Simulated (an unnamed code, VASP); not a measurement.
## Cross-check of InP between VASP and the unnamed code

One calculation is typed for both programs; each brings its own data sets. How far apart do they land? The cell is taken from a series of runs on this material, whose earlier steps may have relaxed, scaled, displaced or heated it; both programs get it as it stands.

Main program and level: unnamed code; plane waves, with VASP 6.6.1 beside it; PBE.

In doubt: the program warns that the response may not be converged on this k-mesh, which bears on the force constants and all frequencies.

### Step 1. The structure

It takes space group R3m (No. 160, trigonal). The conventional cell has a = 4.256 Å, b = 4.256 Å, c = 10.267 Å, α = 90.00°, β = 90.00°, γ = 120.00°. Nearest to P lie 4 In at 2.58 to 2.60 Å. Nearest to In lie 4 P at 2.58 to 2.60 Å. Farther neighbours are not listed.

### Step 2. The unnamed code: zone-centre phonons, PBE

The unnamed code runs on its PAW soft_1 files.

Second derivatives magnify differences that forces hide, and they need a tight electronic threshold.

input.yaml reads:

```yaml
crystal:
  lattice:
    - [-0.0306028797, 2.9790554802, 2.9790554802]
    - [2.9790554802, -0.0306028797, 2.9790554802]
    - [2.9790554802, 2.9790554802, -0.0306028797]
  atoms:
    - { symbol: P, position: [0.7491993721, 0.7491993721, 0.7491993721] }
    - { symbol: In, position: [0.0008006279, 0.0008006279, 0.0008006279] }
kpoints:
  mp_grid: { grid: [20, 20, 20] }
hamiltonian:
  xc: pbe
  pseudopotentials: { kind: paw, paw: { folder: soft_1 } }
scf:
  occupations: { method: fixed }
output:
  eigenvalues: true
phonons:
  method: dfpt
  dielectric: true
  rigid_motions: translations
```

Command:

```console
> dft run input.yaml --threads 4 --pin off --max-ram 10240MiB --backend cpu --events-out ev --progress --plain --runs-dir out
```

Numbers of over 12 decimals in the logs are rounded to 6 here.

Log:

```text
Engine: dft, aarch64-unknown-linux-gnu
Pseudopotentials: kind: paw
Pseudopotential: P, paw, valence charge 5, recommended cutoff 420 eV (normal), soft_1/P.paw
Pseudopotential: In, paw, valence charge 13, recommended cutoff 420 eV (normal), soft_1/In.paw
Functional definition: PBE
  parameter kappa = 0.804
  parameter beta = 0.066725
  exchange = pbe_x(kappa = kappa, mu = beta*pi^2/3)
  correlation = pbe_c(beta = beta)
Crystal: 2 atoms, lattice volume = 53.692 Å³
Basis set: ecut = 420 eV, 1037 PW (Γ), exchange–correlation on 60×60×60 points (8 copies of the dense FFT grid, shifted against one another)
Bands: 13, of which v1, the nominal top of the filled ones, is band 9 counted from 1 (8 counted from 0)
Symmetry: 6 space group operations
k-points: 2112 of 8000 (irreducible under 2 space group operations, time reversal used)
Non-local potential: P, projectors of the file, l = 0: 2, l = 1: 2, l = 2: 1
Non-local potential: In, projectors of the file, l = 0: 2, l = 1: 2, l = 2: 2, l = 3: 1
PAW form: soft (Blöchl's): semilocal exchange-correlation on the pseudo side does not see the compensation charge
PAW one-centre angular grid: P, 110 points (default); XC on 64 Gauss nodes
PAW one-centre angular grid: In, 590 points (default); XC on 64 Gauss nodes
Initial density: superposition of atomic densities (chi_scale 0.1, normalization cell, long waves kept (reshape's long-wave potential 0.00 eV rms))
Initial wavefunctions: pseudopotential atomic-orbital guess
Functional: x = pbe(κ = 0.804, μ = 0.219515), c = pbe(β = 0.066725)
SCF iter   1: F=—  HF=-6354.274848 eV  |F-HF|=—  |Δ(HF+E_count)|=         —  Δρ=3.24e-2  dr2=8.23e-1  ethr=3.10e-3  ⟨swp⟩=5.0  Hψ=148078  notcnv=0  defer=4038
preconditioner: auto → none  [insulator: Δε(μ)=0.601 eV  Ē_g=14.247 eV  n_scr=14 (ndim 8)  ℏωp=21.5 eV  f_vac=0.000  ε∞_Penn≈3.3]
SCF iter   2: F=—  HF=-6354.083052 eV  |F-HF|=—  |Δ(HF+E_count)|=   1.92e-1  Δρ=1.52e-2  dr2=9.41e-2  ethr=3.10e-3  ⟨swp⟩=3.3  Hψ=58394  notcnv=0  defer=4070
SCF iter   3: F=—  HF=-6354.072944 eV  |F-HF|=—  |Δ(HF+E_count)|=   1.01e-2  Δρ=6.02e-3  dr2=1.52e-2  ethr=5.23e-4  ⟨swp⟩=2.4  Hψ=41822  notcnv=0  defer=4175
SCF iter   4: F=—  HF=-6354.072850 eV  |F-HF|=—  |Δ(HF+E_count)|=   9.35e-5  Δρ=8.99e-4  dr2=2.81e-4  ethr=8.46e-5  ⟨swp⟩=3.5  Hψ=52149  notcnv=0  defer=4214
SCF iter   5: F=—  HF=-6354.072811 eV  |F-HF|=—  |Δ(HF+E_count)|=   3.91e-5  Δρ=2.32e-4  dr2=1.35e-5  ethr=1.56e-6  ⟨swp⟩=2.0  Hψ=50697  notcnv=0  defer=4215
SCF iter   6: F=—  HF=-6354.072827 eV  |F-HF|=—  |Δ(HF+E_count)|=   1.57e-5  Δρ=2.72e-5  dr2=3.46e-7  ethr=7.48e-8  ⟨swp⟩=2.0  Hψ=35924  notcnv=0  defer=3078
SCF iter   7: F=—  HF=-6354.072827 eV  |F-HF|=—  |Δ(HF+E_count)|=   2.44e-7  Δρ=5.50e-6  dr2=2.09e-8  ethr=1.92e-9  ⟨swp⟩=2.0  Hψ=46464  notcnv=0  defer=255
SCF iter   8: F=—  HF=-6354.072827 eV  |F-HF|=—  |Δ(HF+E_count)|=   1.46e-9  Δρ=1.40e-6  dr2=1.23e-9  ethr=1.16e-10  ⟨swp⟩=2.0  Hψ=46464  notcnv=0  defer=253
SCF iter   9: F=-6354.072827 eV  HF=-6354.072827 eV  |F-HF|=1.18e-11  |Δ(HF+E_count)|=  1.20e-10  Δρ=2.22e-7  dr2=2.57e-11  ethr=1.00e-12  ⟨swp⟩=10.4  Hψ=206448  notcnv=0
SCF 1 converged in 9 iterations: F = -6354.072827 eV  dr2 = 2.57e-11
  greatest PAW one-centre occupation: 0.981 electrons in one spin orbital (limit 2), on the In atom at site 1 (counted from 0), in its partial waves of l = 2
NSCF: frozen V_eff on 5 k-points
DFPT response loops at Γ: preconditioner auto → none (the input reference at scf.mixing.eps_inf says where Resta's filter doesn't serve); β = 0.50; Broyden in place of MSR1
── the response to a field inside a basis, on 22×22×22 k-points: an SCF that follows is theirs, and a resumed run solves both again ──
Bands: 10, of which v1, the nominal top of the filled ones, is band 9 counted from 1 (8 counted from 0)
k-points: 1012
Initial density: handed on by an earlier stage of this run
Initial wavefunctions: pseudopotential atomic-orbital guess (no wavefunctions were taken with the density)
Eigensolver: Dense (1012 Hₖ)
SCF iter   1: F=—  HF=-6354.070687 eV  |F-HF|=—  |Δ(HF+E_count)|=         —  Δρ=1.20e-4  dr2=1.29e-6  ethr=1.00e-1
preconditioner: auto → none  [insulator: Δε(μ)=0.328 eV  Ē_g=12.335 eV  n_scr=14 (ndim 8)  ℏωp=21.5 eV  f_vac=0.021  ε∞_Penn≈4.0]
SCF iter   2: F=—  HF=-6354.070689 eV  |F-HF|=—  |Δ(HF+E_count)|=   1.68e-6  Δρ=5.89e-5  dr2=3.80e-7  ethr=7.14e-9
SCF iter   3: F=-6354.070689 eV  HF=-6354.070689 eV  |F-HF|=2.13e-8  |Δ(HF+E_count)|=   7.93e-7  Δρ=1.19e-5  dr2=4.74e-8  ethr=2.11e-9
SCF 1 converged in 3 iterations: F = -6354.070689 eV  dr2 = 4.74e-8
DFPT response loops at Γ: mixed as the last ones told, above
WARN: field response: ε∞ stands inside a basis, on 22×22×22 points; the force constants stand on the 20×20×20 k-mesh, whose period is 9.81 times the interband length at k = (0.0000, 0.0000, 0.0000), direct gap 0.306 eV, under 14: take them and everything formed from them as unconverged, and compare with a denser kpoints.mp_grid
SCF converged after 9 iterations
Free energy (F): -6354.072827 eV
Harris-Foulkes:  -6354.072827 eV  (|F-HF|=1.18e-11)
Internal energy: -6354.072827 eV  (E = F + TS)
E sigma→0 (E₀):  -6354.072827 eV
Fermi energy:    6.289028 eV
--- Per-component energies (eV) ---
  E_band       = -63.182174
  E_kinetic    = 285.664413
  E_local      = -1369.737318  (includes V_loc(G=0)·N_el)
  E_nonlocal   = 359.494474
  E_hartree    = 548.153032
  E_xc         = -214.630926
  E_vxc        = -148.858827  (∫ρ·V_xc dr)
  E_paw        = -4768.303909  (= ΣΔE_a)
  E_vpaw       = -286.051070  (= ΣTr[D̂ρ^β])
  E_aug_tail   = 0.000141  (compensation charges beyond the density's cutoff)
  E_ewald      = -1194.712735
  E_smearing   = -0.000000  (= −TS)
  E_closure    = 0.000000  (closes the sum)
  Σ components = -6354.072827   (vs F -6354.072827, Δ=0.00e0)
--- Band table (eV; the first three rows and the last of 2112) ---
  k-point 0: bands = [... 5 lower, -4.8583, 6.2073, 6.2073, 6.2890, 6.5951, 10.2696, 10.2696, 10.4303]
  k-point 1: bands = [... 5 lower, -4.8325, 5.7094, 6.1787, 6.2542, 7.0231, 10.2774, 10.3159, 10.4668]
  k-point 2: bands = [... 5 lower, -4.7558, 5.0156, 6.0990, 6.1728, 7.4766, 10.3292, 10.4432, 10.5807]
  k-point 2111: bands = [... 5 lower, -3.2889, 0.8673, 5.2996, 5.2996, 7.4601, 10.9613, 10.9613, 13.1854]
--- Phonons (Γ-DFPT): 2 representative perturbations + reference, on 2112 of 8000 k-points (Σ response iterations 6) ---
  k mesh reduced under 2 symmetry operations, with k and −k counted as one. Each operation leaves every solved perturbation unchanged. A smaller set is not considered because the run solves the response to a homogeneous field
  ASR residual: 3.998e-5 → 0.000e0 eV/Å²; symmetrization residual: 2.655e-6 eV/Å²
  ASR residual per site (eV/Å²): 3.83e-6 4.00e-5
  Γ frequencies (cm⁻¹): 0.00 0.00 0.00 277.24 277.24 281.33
  ε∞ (high-frequency dielectric tensor):
       12.318002    -0.008285    -0.008285
       -0.008285    12.318002    -0.008285
       -0.008285    -0.008285    12.318002
  ε⁰ (static dielectric tensor: ions relaxed, cell fixed):
       15.662668    -0.105889    -0.105889
       -0.105889    15.662668    -0.105889
       -0.105889    -0.105889    15.662668
  ε⁰ − ε∞ (ionic part):
        3.344665    -0.097604    -0.097604
       -0.097604     3.344665    -0.097604
       -0.097604    -0.097604     3.344665
  softest optical mode at Γ: 277.24 cm⁻¹; the repairs (sum rule, projections) moved no ω² at Γ by more than (0.53 cm⁻¹)²
  Born effective charges Z* (e; rows j = field, columns β = displacement):
    site 0:
        -2.62774    0.02597    0.02597
         0.02597   -2.62774    0.02597
         0.02597    0.02597   -2.62774
    site 1:
         2.62774   -0.02597   -0.02597
        -0.02597    2.62774   -0.02597
        -0.02597   -0.02597    2.62774
  Z* charge neutrality: 3.002e-4 e pre-enforcement
  solved inside a basis spanned on kpoints, on 22×22×22 k-points transformed towards the longest dipole: ε∞ is read to err by 3.7e-2, Z* by 1.4e-2 e (field_mesh: kpoints solves on kpoints); Z* is corrected for what the basis lacks
  optical modes at Γ without the LO–TO term, one row a degenerate level:
      ω (cm⁻¹)  modes    IR ((D/Å)²/amu)
        277.24      2            13.3207
        281.33      1             6.2751
  optical modes at Γ + LO–TO along q̂ = [1.0000, 0.0000, 0.0000]:
      ω (cm⁻¹)  modes    IR ((D/Å)²/amu)
        277.24      1             6.6604
        279.93      1             6.4177
        314.19      1             6.5178
  optical modes at Γ + LO–TO along q̂ = [0.0000, 1.0000, 0.0000]:
      ω (cm⁻¹)  modes    IR ((D/Å)²/amu)
        277.24      1             6.6604
        279.93      1             6.4177
        314.19      1             6.5178
  optical modes at Γ + LO–TO along q̂ = [0.0000, 0.0000, 1.0000]:
      ω (cm⁻¹)  modes    IR ((D/Å)²/amu)
        277.24      1             6.6604
        279.93      1             6.4177
        314.19      1             6.5178
```

The job ended after 3.1 min (4 threads of Arm Neoverse V2, shared host; peak memory 4.7 GiB).

In the SCF lines HF is the Harris–Foulkes energy and dr2 the Hartree energy of the density residual, in eV; the loop may stop once dr2 is under the threshold and the program's other checks hold. Hψ counts applications of the Hamiltonian.

(Part 1 of 2 ends here.)

[Lines on the potential files, build, host, timing and source positions are cut from VASP's logs without a mark.]

[Logs are printed without paths, hosts, clocks, repeated set-up lines and the standing remarks that a program may print on its own settings, such as how far it seeks lower states.]

[Hosts, paths, dates, database ids (printed as entryN), source tags and the programs' standing remarks are cut or masked in the printed files.]

[VASP runs that did not converge can be left out without a line of their own.]
